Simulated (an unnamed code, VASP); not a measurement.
# Zn3P2O8 (C2/c): VASP beside the unnamed code, part 3 of 3

Aim: how closely do two programs agree when they are given the same cell, functional and k mesh? Of the first pair: The structure shown is the start of the unnamed-code relaxation below; VASP solves that cell, so the two are compared at the walk's first step.

VASP 6.6.1 and the unnamed code.

So far. Step 3 (VASP: single point, PBE, start cell, pair 1): The run ends at a pressure of 6.22 GPa, with forces up to 0.60 eV/Å.

### Step 6. VASP: single point, PBE, relaxed cell, pair 2

Level of this step: PBE; plane waves and PAW (Zn, P, O) (VASP).

The same cell, functional, mesh and smearing now go to VASP, with its own data sets.

Contents of INCAR:

```
SYSTEM = Zn3P2O8
PREC = Accurate
ENCUT = 600
EDIFF = 1E-06
NELM = 120
ISMEAR = -1
SIGMA = 0.01
LREAL = .FALSE.
ALGO = Normal
GGA = PE
NBANDS = 112
LORBIT = 11
LWAVE = .FALSE.
LCHARG = .FALSE.
ISIF = 2
LASPH = .TRUE.
GGA_COMPAT = .FALSE.
EFERMI = MIDGAP
KPAR = 4
```

Contents of POSCAR:

```
Zn3P2O8
1.0
    4.1724846412     -2.8277583213      0.0073790635
    4.1724846412      2.8277583213      0.0073790635
   -3.9039176346      0.0000000000     15.1341044601
Zn P O
6 4 16
Direct
    0.1635299236      0.2704742008      0.9328147936
    0.2408788751      0.7591211249      0.7500000000
    0.2704742008      0.1635299236      0.4328147936
    0.7295257992      0.8364700764      0.5671852064
    0.7591211249      0.2408788751      0.2500000000
    0.8364700764      0.7295257992      0.0671852064
    0.0962928280      0.2392512631      0.6276859637
    0.9037071720      0.7607487369      0.3723140363
    0.7607487369      0.9037071720      0.8723140363
    0.2392512631      0.0962928280      0.1276859637
    0.9803072809      0.0230365052      0.1477443144
    0.3740393568      0.2281346945      0.2146935623
    0.4416210155      0.8201233806      0.0802714986
    0.0230365052      0.9803072809      0.6477443144
    0.0196927191      0.9769634948      0.8522556856
    0.2281346945      0.3740393568      0.7146935623
    0.9769634948      0.0196927191      0.3522556856
    0.5583789845      0.1798766194      0.9197285014
    0.7718653055      0.6259606432      0.2853064377
    0.3236101738      0.1051052874      0.5607068873
    0.1798766194      0.5583789845      0.4197285014
    0.6763898262      0.8948947126      0.4392931127
    0.1051052874      0.3236101738      0.0607068873
    0.8201233806      0.4416210155      0.5802714986
    0.8948947126      0.6763898262      0.9392931127
    0.6259606432      0.7718653055      0.7853064377
```

Contents of KPOINTS:

```
Automatic mesh
0
Gamma
6 6 2
0 0 0
```

Potentials, in the order of the species: Zn, P and O (PBE family, release 64).

On the command line:

```sh
$ mpirun -np 4 vasp_std
```

Output:

```text
[banner, memory and clock lines left out]
running    4 mpi-ranks, on    1 nodes
[...]
[... a notice as in an earlier step ...]

 LDA part: xc-table for (Slater+PW92), standard interpolation
 POSCAR, INCAR and KPOINTS ok, starting setup
[...]
entering main loop
       N       E                     dE             d eps       ncg     rms          rms(c)
DAV:   1     0.274981568768E+04    0.27498E+04   -0.93137E+04  5824   0.218E+03
DAV:   2     0.373547367059E+03   -0.23763E+04   -0.22696E+04  6272   0.595E+02
DAV:   3    -0.142167123084E+03   -0.51571E+03   -0.50369E+03  6376   0.257E+02
DAV:   4    -0.181392732965E+03   -0.39226E+02   -0.38913E+02  6816   0.791E+01
[...]
DAV:  16    -0.158104436165E+03   -0.36734E-05   -0.18297E-04  7824   0.655E-02    0.118E-02
DAV:  17    -0.158104438054E+03   -0.18895E-05   -0.15851E-05  7120   0.305E-02    0.885E-03
DAV:  18    -0.158104438256E+03   -0.20130E-06   -0.76667E-06  6280   0.418E-02
   1 F= -.15810444E+03 E0= -.15810444E+03  d E =0.000000E+00
```

Hardware: 4 MPI ranks of Intel Xeon Platinum 8559C (Emerald Rapids), shared host.

Parts of OUTCAR (step 6):

```text
  Total       -0.3428438     -0.2924275     -0.6535859      0.0000000      0.0000000      0.1133023
  in kB       -1.5373934     -1.3113149     -2.9308355      0.0000000      0.0000000      0.5080745
  external PRESSURE =      -1.9265146 kB  Pullay stress =       0.0000000 kB

 POSITION                                       TOTAL-FORCE (eV/Angst)
 -----------------------------------------------------------------------------------
     -1.83076      0.30241     14.12052        -0.005945      0.018105      0.001525
      1.24455      1.46546     11.35796        -0.000000      0.018206     -0.000000
      0.12120     -0.30241      6.55347        -0.005945     -0.018105      0.001525
      4.31985      0.30241      8.59540         0.005945      0.018105     -0.001525
      3.19651     -1.46546      3.79091        -0.000000     -0.018206     -0.000000
      6.27181     -0.30241      1.02834         0.005945     -0.018105     -0.001525
     -1.05038      0.40425      9.50194        -0.008870     -0.012029     -0.005219
      5.49143     -0.40425      5.64692         0.008870      0.012029      0.005219
      3.53947      0.40425     13.21397         0.008870     -0.012029      0.005219
      0.90158     -0.40425      1.93489        -0.008870      0.012029     -0.005219
      3.60965     -2.70693      2.24338         0.103017     -0.031741     -0.012051
      1.67442     -0.41258      3.25364        -0.084306      0.026303     -0.086752
      4.95124      1.07031      1.22415        -0.030540      0.113358      0.046490
      1.65770      2.70693      9.81043         0.103017      0.031741     -0.012051
[...]
-----------------------------------------------------------------------------------
    total drift:                               -0.000000      0.000000      0.000000

  FREE ENERGIE OF THE ION-ELECTRON SYSTEM (eV)
  ---------------------------------------------------
  free  energy   TOTEN  =      -158.1044382557 eV

  energy  without entropy=     -158.1044382557  energy(sigma->0) =     -158.10443826

[... 1 part as in an earlier step ...]

[... 2 further parts left out ...]
[key lines of the parts left out:]
E-fermi :   1.7240
```

The run ends at a pressure of -0.19 GPa, with forces up to 0.13 eV/Å.

### Step 7. Comparison

What differs besides the data sets and the points named for the pairs above, as far as they apply: the cutoff is 420 eV in the unnamed code and 600 eV in VASP; the unnamed code's pressure holds a Pulay correction, VASP's none. Total energies have different zeros and are not compared.

Compared:

```tsv
quantity	unnamed code	VASP	difference
pressure (GPa)	0.01	-0.19	+0.20
gap on the k mesh (eV)	3.452	3.438	+0.014
```

Forces on 7 of the 26 atoms, those with the largest forces and the largest differences (eV/Å; atoms numbered as in POSCAR):

```tsv
atom	unnamed code x, y, z	VASP x, y, z
O13	0.001, -0.001, 0.002	-0.031, 0.113, 0.046
O18	-0.001, 0.001, -0.002	0.031, -0.113, -0.046
O20	0.001, 0.001, 0.002	-0.055, 0.087, 0.084
O22	-0.001, -0.001, -0.002	0.055, -0.087, -0.084
O23	0.001, -0.001, 0.002	-0.055, -0.087, 0.084
O24	0.001, 0.001, 0.002	-0.031, -0.113, 0.046
O25	-0.001, 0.001, -0.002	0.055, 0.087, -0.084
```

The forces differ by 56 meV/Å r.m.s., where the r.m.s. force is 0.002 eV/Å in the unnamed code and 0.056 eV/Å in VASP: the atoms lie near their places of rest in the unnamed code, so a percentage would say little (all taken over all components). A gap on the mesh is an upper bound, since the band edges may lie between its points.

### Step 8. Results

```json
{
  "r.m.s. force difference (single point, PBE, start cell, pair 1)": "27 % of the r.m.s. force",
  "r.m.s. force difference (single point, PBE, relaxed cell, pair 2)": "56 meV/Å"
}
```

What this shows: The r.m.s. force difference is 27 % of the r.m.s. force (single point, PBE, start cell, pair 1), beyond the 3 % picked in this series as the mark of a large difference. What causes the difference of the single point, PBE, start cell, pair 1 pair stays open here. What causes the difference of the single point, PBE, relaxed cell, pair 2 pair stays open here. How closely two codes agree says nothing of how well the functional describes the real material.

[Lines on the potential files, build, host, timing and source positions are cut from VASP's logs without a mark.]

[Logs are printed without paths, hosts, clocks, repeated set-up lines and the standing remarks that a program may print on its own settings, such as how far it seeks lower states.]

[Hosts, paths, dates, database ids (printed as entryN), source tags and the programs' standing remarks are cut or masked in the printed files.]

[VASP runs that did not converge can be left out without a line of their own.]
